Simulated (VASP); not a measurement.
# Li3ClO (Cmmm) in VASP: a series of runs

Li3ClO is run at these levels: PBEsol; tasks: single point.

All numbers are computed with VASP 6.6.1; they aren't measurements. Logs are shortened: lines on timing, memory, paths and dates and some standing lists are left out, and cuts for length are marked.

## Step 1: The cell of the first run

The structure is orthorhombic, space group Cmmm (No. 65). The conventional cell has a = 5.493 Å, b = 5.562 Å, c = 3.908 Å, α = 90.00°, β = 90.00°, γ = 90.00°. Li (site symmetry mmm) has 2 O at 1.95 Å within 2.6 Å. Within 2.6 Å of Li (site symmetry 2/m) lie 2 O at 1.95 Å. Within 3.6 Å of Cl (site symmetry mmm) lie 12 Li at 2.75 to 2.78 Å and 8 O at 3.37 to 3.40 Å. O (site symmetry mmm) has 6 Li at 1.95 Å within 2.6 Å.

## Step 2: Single point, PBEsol (strain +0.0125 x Voigt [0, 0, 0, 1, 0, 0])

The input, INCAR:

```
SYSTEM = Li3ClO
PREC     = Accurate       ! precision mode
ENCUT    = 520            ! plane-wave cutoff, eV
EDIFF    = 1E-7           ! SCF threshold, eV
ISMEAR   = 0              ! smearing method
SIGMA    = 0.05           ! smearing width, eV
LREAL    = .False.        ! projectors in reciprocal space
LASPH    = .True.         ! aspherical terms in the spheres
NELM     = 100            ! most SCF steps
ALGO     = Normal         ! electronic algorithm
ISIF     = 2              ! what is computed and relaxed
LWAVE    = .False.        ! write WAVECAR
LCHARG   = .False.        ! write CHGCAR
GGA      = PS             ! functional
NBANDS   = 19             ! bands
```

The input, KPOINTS:

```
Automatic mesh
0
Gamma
  6 6 6
  0 0 0
```

The input, POSCAR:

```
Li3ClO
1.0
    3.9083370000      0.0000000000      0.0000000000
    0.0000000000      3.9083370000      0.0244271062
    0.0000000000      0.0244271062      3.9083370000
Li Cl O
3 1 1
Direct
    0.0000000000      0.5000000000      0.5000000000
    0.5000000000      0.0000000000      0.5000000000
    0.5000000000      0.5000000000      0.0000000000
    0.0000000000      0.0000000000      0.0000000000
    0.5000000000      0.5000000000      0.5000000000
```

Potentials or basis: VASP PAW PBE potentials, release 64 (Li_sv, Cl, O).

The run is started by

```sh
cat potpaw_PBE.64/Li_sv/POTCAR potpaw_PBE.64/Cl/POTCAR potpaw_PBE.64/O/POTCAR > POTCAR
mpirun -np 1 vasp_std > vasp.out
```

OUTCAR:

```text
SYSTEM = Li3ClO
   PREC = Accurate
   ENCUT = 520
   EDIFF = 1E-7
   ISMEAR = 0
   LREAL = .False.
   LASPH = .True.
   NELM = 100
   ISIF = 2
   GGA = PS

 ion  position               nearest neighbor table
   1  0.000  0.500  0.500-   5 1.95   5 1.95
   2  0.500  0.000  0.500-   5 1.95   5 1.95
   3  0.500  0.500  0.000-   5 1.95   5 1.95
   4  0.000  0.000  0.000-
   5  0.500  0.500  0.500-   1 1.95   1 1.95   3 1.95   3 1.95   2 1.95   2 1.95

  LATTYP: Found a base centered orthorhombic cell.
 ALAT       =     5.4926780468
 B/A-ratio  =     1.0125786163
 C/A-ratio  =     0.7115539936

  Lattice vectors:

 A1 = (   0.0000000000,  -0.0244271062,  -3.9083370000)
 A2 = (   0.0000000000,   3.9083370000,   0.0244271062)
 A3 = (   3.9083370000,   0.0000000000,   0.0000000000)

Analysis of symmetry for initial positions (statically):
=====================================================================
 Subroutine PRICEL returns:
 Original cell was already a primitive cell.

 Routine SETGRP: Setting up the symmetry group for a
 base centered orthorhombic supercell.

 Subroutine GETGRP returns: Found  8 space group operations
 (whereof  8 operations were pure point group operations)
 out of a pool of  8 trial point group operations.

The static configuration has the point symmetry D_2h.

Analysis of symmetry for dynamics (positions and initial velocities):
=====================================================================
 Subroutine PRICEL returns:
 Original cell was already a primitive cell.

 Routine SETGRP: Setting up the symmetry group for a
 base centered orthorhombic supercell.

 Subroutine GETGRP returns: Found  8 space group operations
 (whereof  8 operations were pure point group operations)
 out of a pool of  8 trial point group operations.

The dynamic configuration has the point symmetry D_2h.

 Subroutine INISYM returns: Found  8 space group operations
 (whereof  8 operations are pure point group operations),
 and found     1 'primitive' translations

----------------------------------------------------------------------------------------

                                     Primitive cell

  volume of cell :      59.6979

  direct lattice vectors                    reciprocal lattice vectors
     3.908337000  0.000000000  0.000000000     0.255863299  0.000000000  0.000000000
     0.000000000  3.908337000  0.024427106     0.000000000  0.255873294 -0.001599208
     0.000000000  0.024427106  3.908337000     0.000000000 -0.001599208  0.255873294

  length of vectors
     3.908337000  3.908413334  3.908413334     0.255863299  0.255878292  0.255878292

  position of ions in fractional coordinates (direct lattice)
     0.000000000  0.500000000  0.500000000
     0.500000000  0.000000000  0.500000000
     0.500000000  0.500000000  0.000000000
     0.000000000  0.000000000  0.000000000
     0.500000000  0.500000000  0.500000000

  ion indices of the primitive-cell ions
   primitive index   ion index
                 1           1
                 2           2
                 3           3
                 4           4
                 5           5

----------------------------------------------------------------------------------------

 KPOINTS: Automatic mesh

Automatic generation of k-mesh.
 Grid dimensions read from file:
 generate k-points for:    6    6    6

 Generating k-lattice:

  Cartesian coordinates                     Fractional coordinates (reciprocal lattice)
     0.042643883  0.000000000  0.000000000     0.166666667  0.000000000  0.000000000
     0.000000000  0.042645549 -0.000266535     0.000000000  0.166666667  0.000000000
     0.000000000 -0.000266535  0.042645549     0.000000000  0.000000000  0.166666667

  Length of vectors
     0.042643883  0.042646382  0.042646382

  Shift w.r.t. Gamma in fractional coordinates (k-lattice)
     0.000000000  0.000000000  0.000000000

 Subroutine IBZKPT returns following result:
 ===========================================

 Found     52 irreducible k-points:

 Following reciprocal coordinates:
            Coordinates               Weight
  0.000000  0.000000  0.000000      1.000000
  0.166667  0.000000  0.000000      2.000000
  0.333333  0.000000  0.000000      2.000000
  0.500000  0.000000  0.000000      1.000000
  0.000000  0.166667  0.000000      4.000000
  0.166667  0.166667  0.000000      8.000000
[... 16 lines left out ...]
  0.333333  0.333333  0.166667      8.000000
  0.500000  0.333333  0.166667      4.000000
 [... further k-points ...]
   k-points           NKPTS =     52   k-points in BZ     NKDIM =     52   number of bands    NBANDS=     19
   number of dos      NEDOS =    301   number of ions     NIONS =      5
   total plane-waves  NPLWV =  27000
   dimension x,y,z NGX =    30 NGY =   30 NGZ =   30
   dimension x,y,z NGXF=    60 NGYF=   60 NGZF=   60
   ions per type =               3   1   1
   NGX,Y,Z   is equivalent  to a cutoff of  12.76, 12.76, 12.76 a.u.
   NGXF,Y,Z  is equivalent  to a cutoff of  25.52, 25.52, 25.52 a.u.
 SYSTEM =  Li3ClO
   PREC   = accura    normal or accurate (medium, high low for compatibility)
   ISTART =      0    job   : 0-new  1-cont  2-samecut
   ICHARG =      2    charge: 1-file 2-atom 10-const
   ISPIN  =      1    spin polarized calculation?
   LNONCOLLINEAR =      F non collinear calculations
   LSORBIT =      F    spin-orbit coupling
   LASPH  =      T    aspherical Exc in radial PAW
   ENCUT  =  520.0 eV  38.22 Ry    6.18 a.u.   7.27  7.27  7.27*2*pi/ulx,y,z
   NELM   =    100;   NELMIN=  2; NELMDL= -5     # of ELM steps
   EDIFF  = 0.1E-06   stopping-criterion for ELM
   LREAL  =      F    real-space projection
   EDIFFG = 0.1E-05   stopping-criterion for IOM
   NSW    =      0    number of steps for IOM
   IBRION =     -1    ionic relax: 0-MD 1-quasi-New 2-CG
   NFREE  =      0    steps in history (QN), initial steepest desc. (CG)
   ISIF   =      2    stress and relaxation
   ISYM   =      2    0-nonsym 1-usesym 2-fastsym
   POTIM  = 0.5000    time-step for ionic-motion
   TEBEG  =    0.0;   TEEND  =   0.0 temperature during run
   PSTRESS=    0.0 pullay stress
   NELECT =      22.0000    total number of electrons
   NUPDOWN=      -1.0000    fix difference up-down
   EMIN   =  10.00;   EMAX   =-10.00  energy-range for DOS
   EFERMI =   0.00;   METHOD = LEGACY
   ISMEAR =     0;   SIGMA  =   0.05  broadening in eV -4-tet -1-fermi 0-gaus
   EFERMI_NEDOS =   21; number of points for ismear=-14 and -15
   IALGO  =     38    algorithm
   IMIX   =      4    mixing-type and parameters
     AMIX     =   0.40;   BMIX     =  1.00
     AMIX_MAG =   1.60;   BMIX_MAG =  1.00
  volume/ion in A,a.u.               =      11.94        80.57
  Fermi-wavevector in a.u.,A,eV,Ry     =   1.173715  2.218000 18.743484  1.377607
  Thomas-Fermi vector in A             =   2.310124
   LORBIT       =      0    0 simple, 1 ext, 2 COOP (PROOUT), +10 PAW based schemes
   GGA     = PS    functional components
   LHFCALC =     F    Hartree Fock is set to
   AEXX    =    0.0000 exact exchange contribution
   IVDW    =     0    specifies the selected vdW correction
   LEPSILON=     F    determine dielectric tensor
   LRPA    =     F    only Hartree local field effects (RPA)
 non-spin polarized calculation
 Gauss-broadening in eV      SIGMA  =   0.05
  energy-cutoff  :      520.00
  volume of cell :       59.70
 maximum number of plane-waves:      1622
 NGX is ok and might be reduce to    30
   NGX = 15   NGY = 15   NGZ = 15

 number of electron      21.9999974 magnetization

 Free energy of the ion-electron system (eV)
  ---------------------------------------------------
  ext. energy  EPLUGINS =         0.00000000
  ---------------------------------------------------
  free energy    TOTEN  =       -22.29941374 eV

  energy without entropy =      -22.29941374  energy(sigma->0) =      -22.29941374

 E-fermi :   1.9605     XC(G=0):  -9.2679

 val. band max:        1.6469530110   @ k =   0.0000   0.5000   0.5000
 cond. band min:       6.2379896902   @ k =   0.0000   0.0000   0.0000
 fundamental gap:      4.5910366792
 Fermi energy:         1.9605418665

 k-point     1 :       0.0000    0.0000    0.0000
  band No.  band energies     occupation
      1     -41.2151      2.00000
      2     -41.1458      2.00000
      3     -41.1452      2.00000
      4     -13.4045      2.00000
      5     -12.5332      2.00000
      6      -1.3718      2.00000
[... 11 lines left out ...]
     18      13.7017      0.00000
     19      13.7154      0.00000

 k-point     2 :       0.1667    0.0000    0.0000
  band No.  band energies     occupation
      1     -41.2107      2.00000
      2     -41.1492      2.00000
      3     -41.1460      2.00000
      4     -13.3546      2.00000
      5     -12.5900      2.00000
      6      -1.4811      2.00000
[... 11 lines left out ...]
     18      13.1145      0.00000
     19      13.3168      0.00000

 k-point     3 :       0.3333    0.0000    0.0000
  band No.  band energies     occupation
      1     -41.2000      2.00000
      2     -41.1592      2.00000
      3     -41.1457      2.00000
      4     -13.2254      2.00000
      5     -12.7316      2.00000
      6      -1.7597      2.00000
[... 11 lines left out ...]
     18      12.8363      0.00000
     19      13.2330      0.00000

 k-point     4 :       0.5000    0.0000    0.0000
  band No.  band energies     occupation
      1     -41.1919      2.00000
      2     -41.1671      2.00000
      3     -41.1456      2.00000
      4     -13.1208      2.00000
      5     -12.8420      2.00000
      6      -1.9039      2.00000
[... 11 lines left out ...]
     18      12.6059      0.00000
     19      14.7084      0.00000

 k-point     5 :       0.0000    0.1667    0.0000
  band No.  band energies     occupation
      1     -41.2107      2.00000
      2     -41.1497      2.00000
      3     -41.1454      2.00000
      4     -13.3545      2.00000
      5     -12.5899      2.00000
      6      -1.4819      2.00000
[... 11 lines left out ...]
     18      13.2131      0.00000
     19      13.2552      0.00000

 k-point     6 :       0.1667    0.1667    0.0000
  band No.  band energies     occupation
      1     -41.2067      2.00000
      2     -41.1510      2.00000
      3     -41.1478      2.00000
      4     -13.3123      2.00000
      5     -12.6335      2.00000
      6      -1.6200      2.00000
[... 11 lines left out ...]
     18      13.0261      0.00000
     19      13.6173      0.00000

 k-point     7 :       0.3333    0.1667    0.0000
  band No.  band energies     occupation
      1     -41.1965      2.00000
      2     -41.1594      2.00000
      3     -41.1486      2.00000
      4     -13.2086      2.00000
      5     -12.7385      2.00000
      6      -1.8844      2.00000
[... 11 lines left out ...]
     18      13.1049      0.00000
     19      13.9224      0.00000

 k-point     8 :       0.5000    0.1667    0.0000
  band No.  band energies     occupation
      1     -41.1885      2.00000
      2     -41.1669      2.00000
      3     -41.1485      2.00000
      4     -13.1359      2.00000
      5     -12.8116      2.00000
      6      -2.0286      2.00000
[... 256 lines left out ...]
 k-point    20 :       0.5000    0.1667    0.1667
  band No.  band energies     occupation
      1     -41.1860      2.00000
      2     -41.1668      2.00000
      3     -41.1507      2.00000
      4     -13.1517      2.00000
      5     -12.7802      2.00000
      6      -2.0801      2.00000
[... 11 lines left out ...]
     18      13.5685      0.00000
     19      15.8812      0.00000

 k-point    21 :       0.0000    0.3333    0.1667
  band No.  band energies     occupation
      1     -41.1966      2.00000
      2     -41.1598      2.00000
      3     -41.1481      2.00000
      4     -13.2133      2.00000
      5     -12.7329      2.00000
      6      -1.8882      2.00000
[... 11 lines left out ...]
     18      13.0649      0.00000
     19      13.9622      0.00000

 k-point    22 :       0.1667    0.3333    0.1667
  band No.  band energies     occupation
      1     -41.1935      2.00000
      2     -41.1598      2.00000
      3     -41.1506      2.00000
      4     -13.2029      2.00000
      5     -12.7322      2.00000
      6      -1.9063      2.00000
[... 11 lines left out ...]
     18      13.5895      0.00000
     19      14.2331      0.00000

 k-point    23 :       0.3333    0.3333    0.1667
  band No.  band energies     occupation
      1     -41.1854      2.00000
      2     -41.1616      2.00000
      3     -41.1560      2.00000
      4     -13.1876      2.00000
      5     -12.7239      2.00000
      6      -2.0091      2.00000
[... 11 lines left out ...]
     18      14.4328      0.00000
     19      14.9816      0.00000

 k-point    24 :       0.5000    0.3333    0.1667
  band No.  band energies     occupation
      1     -41.1786      2.00000
      2     -41.1666      2.00000
      3     -41.1575      2.00000
      4     -13.1828      2.00000
      5     -12.7162      2.00000
      6      -2.1813      2.00000
[... 11 lines left out ...]
     18      14.8945      0.00000
     19      15.6979      0.00000

 [... further k-points ...]
[... 5 lines left out ...]
  --------------------------------------------------------------------------------------
  -------------------------------------------------------------------------------------
  Total       -0.9794645     -0.9799885     -0.9799885      0.0000000     -0.1986222      0.0000000
  in kB      -26.2869533    -26.3010148    -26.3010148      0.0000000     -5.3306400      0.0000000
  external PRESSURE =     -26.2963276 kB  Pullay stress =       0.0000000 kB

 VOLUME and BASIS-vectors are now :
 -----------------------------------------------------------------------------
  energy-cutoff  :      520.00
  volume of cell :       59.70
      direct lattice vectors                 reciprocal lattice vectors
     3.908337000  0.000000000  0.000000000     0.255863299  0.000000000  0.000000000
     0.000000000  3.908337000  0.024427106     0.000000000  0.255873294 -0.001599208
     0.000000000  0.024427106  3.908337000     0.000000000 -0.001599208  0.255873294

 POSITION                                       TOTAL-FORCE (eV/Angst)
 -----------------------------------------------------------------------------------
      0.00000      1.96638      1.96638         0.000000     -0.000000      0.000000
      1.95417      0.01221      1.95417         0.000000      0.000000      0.000000
      1.95417      1.95417      0.01221         0.000000     -0.000000      0.000000
      0.00000      0.00000      0.00000         0.000000     -0.000000      0.000000
      1.95417      1.96638      1.96638         0.000000      0.000000      0.000000
 -----------------------------------------------------------------------------------
    total drift:                                0.000000      0.000000      0.000000

  FREE ENERGIE OF THE ION-ELECTRON SYSTEM (eV)
  ---------------------------------------------------
  free  energy   TOTEN  =       -22.2994137352 eV

  energy  without entropy=      -22.2994137352  energy(sigma->0) =      -22.29941374
```

Run time: 46 s. Hardware: 1 thread of Intel Xeon Platinum 8488C (Sapphire Rapids), shared host; peak memory 0.19 GiB.

Results:

- Free energy: -22.2994 eV
- Band gap on the k mesh: 4.59 eV (least direct gap 4.68 eV)

Caveat: the cell differs from its parent crystal (strain +0.0125 x Voigt [0, 0, 0, 1, 0, 0]); the cutoff is under 1.25 times the usual one of these potentials, so pressure, stress and relaxed cells hold a basis-set (Pulay) error; the PAW data sets were made with another functional, which shifts forces and pressure a little. A k mesh can miss the band edges.

[end of part 1 of 2]
